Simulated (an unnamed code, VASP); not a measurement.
# Cross-check of TiTe2 between VASP and the unnamed code

Wanted: the spread between two codes on one cell, functional and k mesh. The structure shown comes from an earlier run, which isn't shown and may have moved the atoms alone.

Program: the unnamed code. Level of theory: plane waves, with VASP 6.6.1 beside it; LDA. Results are calculated unless marked as measured.

## (1) The starting structure

It takes space group P-3m1 (No. 164, trigonal). Conventional cell: a = 3.668 Å, b = 3.668 Å, c = 6.349 Å, α = 90.00°, β = 90.00°, γ = 120.00°. Nearest to Ti lie 6 Te at 2.72 Å. Te has 3 Ti at 2.72 Å nearest. Farther neighbours and most contacts between anions are not listed.

## (2) the unnamed code: elastic constants, LDA

The unnamed code runs on its default PAW (the set named soft_2) files.

Elastic constants are differences of stresses under small strains, so they test the stress and the mesh.

File input.yaml:

```yaml
crystal:
  lattice:
    - [3.667998512, 0.0, 0.0]
    - [-1.833999256, 3.1765798924, 0.0]
    - [0.0, 0.0, 6.348806928]
  atoms:
    - { symbol: Ti, position: [0.0, 0.0, 0.0] }
    - { symbol: Te, position: [0.6666666667, 0.3333333333, 0.2688978927] }
    - { symbol: Te, position: [0.3333333333, 0.6666666667, 0.7311021073] }
kpoints:
  mp_grid: { grid: [12, 12, 6] }
hamiltonian:
  xc: lda
scf:
  occupations: { method: gaussian, width: 0.1 }
output:
  forces: true
  stress: true
  eigenvalues: true
basis:
  ecutwfc: 290.0
elastic:
  mode: relaxed_ion
  stencil: two_point
```

Launch:

```
> dft run input.yaml --threads 2 --pin off --max-ram 5120MiB --backend cpu --events-out ev --progress --plain --runs-dir out
```

Numbers of over 12 decimals in the logs are rounded to 6 here.

Log:

```text
Warning: basis.ecutwfc = 290 eV is below the records' recommended 420 eV, and the density's cutoff is lower with it unless basis.ecutrho_ratio is high enough to keep the records' density cutoff: compare with a run at a higher cutoff
Engine: dft, x86_64-unknown-linux-gnu
Pseudopotentials: kind: paw
Pseudopotential: Ti, paw, valence charge 12, recommended cutoff 420 eV (normal), Ti.paw
Pseudopotential: Te, paw, valence charge 16, recommended cutoff 420 eV (normal), Te.paw
Functional definition: SPW92
  exchange = slater_x
  correlation = pw_c
Crystal: 3 atoms, lattice volume = 73.974 Å³
Basis set: ecut = 290 eV, 845 PW (Γ)
Bands: 27, of which v1, the nominal top of the filled ones, is band 22 counted from 1 (21 counted from 0)
Symmetry: 12 space group operations
Space group: P-3m1 (ITA 164), of the structure as read, at distance tolerance 4.2e-5 Å
k-points: 100 of 864
Non-local potential: Ti, projectors of the file, l = 0: 3, l = 1: 2, l = 2: 3, l = 3: 1
Non-local potential: Te, projectors of the file, l = 0: 2, l = 1: 2, l = 2: 2, l = 3: 2
PAW form: soft (Blöchl's): semilocal exchange-correlation on the pseudo side does not see the compensation charge
PAW frozen core: Ti, regenerated for the run's functional, and the local potential with it (the file was generated under x = pbe(κ = 0.804, μ = 0.219515), c = pbe(β = 0.066725))
PAW frozen core: Te, regenerated for the run's functional, and the local potential with it (the file was generated under x = pbe(κ = 0.804, μ = 0.219515), c = pbe(β = 0.066725))
PAW one-centre angular grid: Ti, 590 points (default); XC on 64 Gauss nodes
PAW one-centre angular grid: Te, 590 points (default); XC on 64 Gauss nodes
Initial density: superposition of atomic densities (neutral atoms: chi_scale 0, normalization atom), corrected by the library's trained network
Initial wavefunctions: pseudopotential atomic-orbital guess
Functional: x = slater, c = lda
SCF iter   1: F=—  HF=-16106.490642 eV  |F-HF|=—  |Δ(HF+E_count)|=         —  Δρ=1.05e-2  dr2=6.65e-2  ethr=1.77e-3  ⟨swp⟩=5.3  Hψ=11544  notcnv=0
preconditioner: auto → Kerker (q_TF=auto, 2.502 Å⁻¹)  [metal: Δε(μ)=0.006 eV  Ē_g=6.682 eV  σ=0.100 eV  W_gap=0.03  n_scr=22 (ndim 8)  ℏωp=17.3 eV  f_vac=0.007  D(μ)=1.15/eV (n_scr^D=2)]
SCF iter   2: F=—  HF=-16106.471873 eV  |F-HF|=—  |Δ(HF+E_count)|=   1.88e-2  Δρ=4.87e-3  dr2=1.42e-2  ethr=1.51e-4  ⟨swp⟩=2.0  Hψ=3936  notcnv=0  defer=47
SCF iter   3: F=—  HF=-16106.468797 eV  |F-HF|=—  |Δ(HF+E_count)|=   3.08e-3  Δρ=7.20e-4  dr2=4.41e-4  ethr=3.22e-5  ⟨swp⟩=2.0  Hψ=5151  notcnv=0  defer=47
SCF iter   4: F=—  HF=-16106.468656 eV  |F-HF|=—  |Δ(HF+E_count)|=   1.41e-4  Δρ=1.41e-4  dr2=1.39e-5  ethr=1.00e-6  ⟨swp⟩=2.2  Hψ=4589  notcnv=0  defer=47
SCF iter   5: F=—  HF=-16106.468642 eV  |F-HF|=—  |Δ(HF+E_count)|=   1.40e-5  Δρ=6.47e-5  dr2=4.31e-6  ethr=3.15e-8  ⟨swp⟩=2.0  Hψ=4750  notcnv=0  defer=47
SCF iter   6: F=—  HF=-16106.468640 eV  |F-HF|=—  |Δ(HF+E_count)|=   1.41e-6  Δρ=2.09e-5  dr2=6.22e-7  ethr=9.80e-9  ⟨swp⟩=2.0  Hψ=4729  notcnv=0  defer=47
SCF iter   7: F=—  HF=-16106.468640 eV  |F-HF|=—  |Δ(HF+E_count)|=   1.48e-7  Δρ=5.27e-6  dr2=5.67e-8  ethr=1.41e-9  ⟨swp⟩=3.1  Hψ=4818  notcnv=0  defer=47
SCF iter   8: F=—  HF=-16106.468640 eV  |F-HF|=—  |Δ(HF+E_count)|=   1.15e-8  Δρ=1.28e-6  dr2=3.17e-9  ethr=1.29e-10  ⟨swp⟩=3.0  Hψ=4783  notcnv=0  defer=47
SCF iter   9: F=—  HF=-16106.468640 eV  |F-HF|=—  |Δ(HF+E_count)|=  2.80e-10  Δρ=4.17e-7  dr2=2.46e-10  ethr=7.21e-12  ⟨swp⟩=2.0  Hψ=3221  notcnv=0  defer=47
SCF iter  10: F=—  HF=-16106.468640 eV  |F-HF|=—  |Δ(HF+E_count)|=  4.37e-11  Δρ=1.12e-7  dr2=1.31e-11  ethr=5.59e-13 (applied; sched 1.00e-12)  ⟨swp⟩=2.4  Hψ=4026  notcnv=0  defer=47
[...]
SCF 1 converged in 13 iterations: F = -16106.468640 eV  dr2 = 1.49e-14
  greatest PAW one-centre occupation: 1.003 electrons in one spin orbital (limit 2), on the Ti atom at site 0 (counted from 0), in its partial waves of l = 1
relax step   1: F+E_penalty+E_count = -16106.46864017 eV  Δ(F+E_penalty+E_count) = +0.000e0 eV  max|allowed force component| = 2.586e-4 eV/Å  Δτ_max = 0.0000 Å  (13 SCF iters, accepted)
Initial density: handed on by an earlier stage of this run
Initial wavefunctions: pseudopotential atomic-orbital guess (no wavefunctions were taken with the density)
[...]
SCF 29 converged in 10 iterations: F = -16106.468370 eV  dr2 = 8.85e-19
relax step   3: F+E_penalty+E_count = -16106.46836963 eV  Δ(F+E_penalty+E_count) = -5.952e-9 eV  max|allowed force component| = 5.124e-7 eV/Å  Δτ_max = 0.0000 Å  (10 SCF iters, accepted)
[...]
SCF iter   1: F=—  HF=-16106.468370 eV  |F-HF|=—  |Δ(HF+E_count)|=         —  Δρ=3.52e-11  dr2=9.42e-19  ethr=1.00e-12  ⟨swp⟩=1.9  Hψ=29705  notcnv=0
iter 2 did not close the SCF: its close was put off for the readings that it lacked (scf_convergence_deferred on its scf_iter line)
SCF iter   2: F=-16106.468370 eV  HF=-16106.468370 eV  |F-HF|=1.82e-12  |Δ(HF+E_count)|=    0.00e0  Δρ=2.11e-11  dr2=5.35e-19  ethr=2.27e-16 (applied; sched 1.00e-12)  ⟨swp⟩=2.0  Hψ=10583  notcnv=0
iter 3 did not close the SCF: its close was put off for the readings that it lacked (scf_convergence_deferred on its scf_iter line)
SCF iter   3: F=-16106.468370 eV  HF=-16106.468370 eV  |F-HF|=9.09e-12  |Δ(HF+E_count)|=    0.00e0  Δρ=1.19e-11  dr2=1.58e-19  ethr=2.27e-16 (applied; sched 1.00e-12)  ⟨swp⟩=1.0  Hψ=6534  notcnv=0
iter 4 did not close the SCF: its close was put off for the readings that it lacked (scf_convergence_deferred on its scf_iter line)
SCF iter   4: F=-16106.468370 eV  HF=-16106.468370 eV  |F-HF|=0.00e0  |Δ(HF+E_count)|=  1.82e-12  Δρ=3.07e-12  dr2=1.03e-20  ethr=2.27e-16 (applied; sched 1.00e-12)  ⟨swp⟩=1.0  Hψ=6534  notcnv=0
iter 5 did not close the SCF: its close was put off for the readings that it lacked (scf_convergence_deferred on its scf_iter line)
SCF iter   5: F=-16106.468370 eV  HF=-16106.468370 eV  |F-HF|=0.00e0  |Δ(HF+E_count)|=  3.64e-12  Δρ=1.95e-12  dr2=5.77e-21  ethr=2.27e-16 (applied; sched 1.00e-12)  ⟨swp⟩=1.0  Hψ=6534  notcnv=0
SCF iter   6: F=-16106.468370 eV  HF=-16106.468370 eV  |F-HF|=5.46e-12  |Δ(HF+E_count)|=  1.82e-12  Δρ=7.83e-13  dr2=9.50e-22  ethr=1.00e-12  ⟨swp⟩=1.0  Hψ=14037  notcnv=0
SCF 30 converged in 6 iterations: F = -16106.468370 eV  dr2 = 9.50e-22
SCF converged after 14 iterations
Free energy (F): -16106.468640 eV
Harris-Foulkes:  -16106.468640 eV  (|F-HF|=7.28e-12)
Internal energy: -16106.462814 eV  (E = F + TS)
E sigma→0 (E₀):  -16106.465727 eV
Entropy (-TS):   -0.005826 eV (-1.942 meV/atom)
Fermi energy:    11.259242 eV
--- Per-component energies (eV) ---
  E_band       = -626.012310
  E_kinetic    = 642.318016
  E_local      = -3204.203937  (includes V_loc(G=0)·N_el)
  E_nonlocal   = -597.328928
  E_hartree    = 1904.459453
  E_xc         = -346.911001
  E_vxc        = -334.670960  (∫ρ·V_xc dr)
  E_paw        = -10020.631892  (= ΣΔE_a)
  E_vpaw       = -941.039572  (= ΣTr[D̂ρ^β])
  E_aug_tail   = -0.005835  (compensation charges beyond the density's cutoff)
  E_ewald      = -4485.841962
  E_core_change = 1.683273  (= ΣΔE_core)
  E_smearing   = -0.005826  (= −TS)
  E_closure    = 0.000000  (closes the sum)
  Σ components = -16106.468640   (vs F -16106.468640, Δ=0.00e0)
--- Forces (eV/Å), atoms counted from 1 ---
  atom   1  Ti     0.00000000    -0.00000000     0.00000000
  atom   2  Te     0.00000000     0.00000000    -0.00000002
  atom   3  Te    -0.00000000    -0.00000000     0.00000002
  max |Σ_I F_I| component: 5.27e-31 eV/Å
--- Stress (GPa, compression-positive) ---
        0.000037       0.000000      -0.000000
        0.000000       0.000037       0.000000
        0.000000       0.000000      -0.024223
  P = ⅓ Tr σ = -0.0081 GPa (-0.081 kbar)
--- Band table (eV; the first three rows and the last of 100) ---
  k-point 0: bands = [... 18 lower, 9.6144, 11.4713, 11.6786, 11.6786, 11.9976, 12.6050, 12.6050, 14.5125, ... 1 higher]
  k-point 1: bands = [... 18 lower, 9.6392, 10.7383, 11.6875, 11.6875, 12.2202, 12.4883, 12.4883, 14.6719, ... 1 higher]
  k-point 2: bands = [... 18 lower, 9.6835, 9.6835, 11.6766, 11.6766, 12.2812, 12.2812, 12.3401, 14.9446, ... 1 higher]
  k-point 99: bands = [... 18 lower, 7.4057, 7.6726, 9.4732, 9.4732, 12.2441, 12.2441, 12.3567, 14.5649, ... 1 higher]
--- Elastic constants: 3 strain directions × 2 members + reference (group order 12) ---
  dense FFT box of the reference and of every strained cell: 24×24×36
  strains applied: 11, 33, 23; error gains: componentwise 1.00 (the most a stress slope's error grows in a printed constant), spectral 1.41 (1 for all six strains in a standard setting)
  reference relaxed by the batch: 3 steps; max|allowed force component| 2.59e-4 eV/Å at the deck's positions, 1.55e-8 at the last accepted step, 1.86e-8 by the solve of record
  largest displacement 2.4e-5 Å; the constants are those of the deck's cell at these positions:
  atoms:
    - { symbol: Ti, position: [0.0, 0.0, 0.0] }
    - { symbol: Te, position: [0.666667, 0.333333, 0.268902] }
    - { symbol: Te, position: [0.333333, 0.666667, 0.731098] }
  C = ∂σ_k/∂η_j (tension-positive GPa; Voigt order 11 22 33 23 13 12):
        94.563     24.721     22.920      9.930      0.000      0.000
        24.721     94.563     22.920     -9.930      0.000      0.000
        23.073     23.073     63.721     -0.000      0.000      0.000
         9.731     -9.731     -0.000     27.542      0.000      0.000
         0.000      0.000      0.000      0.000     27.542      9.731
         0.000      0.000      0.000      0.000      9.930     34.921
  reference stress σ⁰ (GPa):     -0.000     -0.000      0.024     -0.000      0.000     -0.000
  C* (energy form; C + prestress term) asymmetry max|C*_kj − C*_jk| = 1.992e-1 GPa — a small one proves nothing (zero by symmetry where the batch's group is 432, −43m or m−3m); a large one is finite-difference/SCF noise where every solve meets its electron count
  moduli (Voigt/Reuss/Hill, GPa): K = 43.81/42.29/43.05   G = 30.14/27.09/28.62   E = 70.28   ν = 0.228
  mechanically stable: yes (min eigenvalue of sym C = 20.73 GPa)
  strain η (Voigt 11):  stress-route row diagonal C_11 = 94.56 GPa, energy-path curvature d²(F+E_count+ΔE)/dδ²/Ω₀ = 110.39 GPa
         δ    σ_11 (GPa)             F (eV)   n_scf  n_hpsi   n_pw
    -2.000e-3      -0.1934      -16106.4672217       6   76513    845   relax 4 steps, max|allowed force component| 1.50e-5 eV/Å
     2.000e-3       0.1849      -16106.4680258       6   76317    846   relax 3 steps, max|allowed force component| 5.36e-7 eV/Å
  strain η (Voigt 33):  stress-route row diagonal C_33 = 63.72 GPa, energy-path curvature d²(F+E_count+ΔE)/dδ²/Ω₀ = 84.97 GPa
         δ    σ_33 (GPa)             F (eV)   n_scf  n_hpsi   n_pw
    -2.000e-3      -0.1064      -16106.4677497       6   31598    845   relax 3 steps, max|allowed force component| 1.32e-7 eV/Å
     2.000e-3       0.1485      -16106.4685282       6   31535    846   relax 3 steps, max|allowed force component| 2.88e-7 eV/Å
  strain η (Voigt 23):  stress-route row diagonal C_44 = 27.54 GPa, energy-path curvature d²(F+E_count+ΔE)/dδ²/Ω₀ = 47.26 GPa
         δ    σ_23 (GPa)             F (eV)   n_scf  n_hpsi   n_pw
    -2.000e-3      -0.0547      -16106.4683843       6   77164    846   relax 4 steps, max|allowed force component| 1.62e-7 eV/Å
     2.000e-3       0.0555      -16106.4683696       6   77427    846   relax 3 steps, max|allowed force component| 5.12e-7 eV/Å
```

Elapsed: 2.3 min, on 2 threads of Intel Xeon at 2.30GHz, shared host; peak memory 0.63 GiB.

Reading the cycles: dr2 is the Hartree energy of the density residual (eV), the measure of convergence; HF is the Harris–Foulkes estimate of the energy, which meets the free energy F at convergence.

(Continued in part 2 of 2.)

[Lines on the potential files, build, host, timing and source positions are cut from VASP's logs without a mark.]

[Logs are printed without paths, hosts, clocks, repeated set-up lines and the standing remarks that a program may print on its own settings, such as how far it seeks lower states.]

[Hosts, paths, dates, database ids (printed as entryN), source tags and the programs' standing remarks are cut or masked in the printed files.]

[VASP runs that did not converge can be left out without a line of their own.]
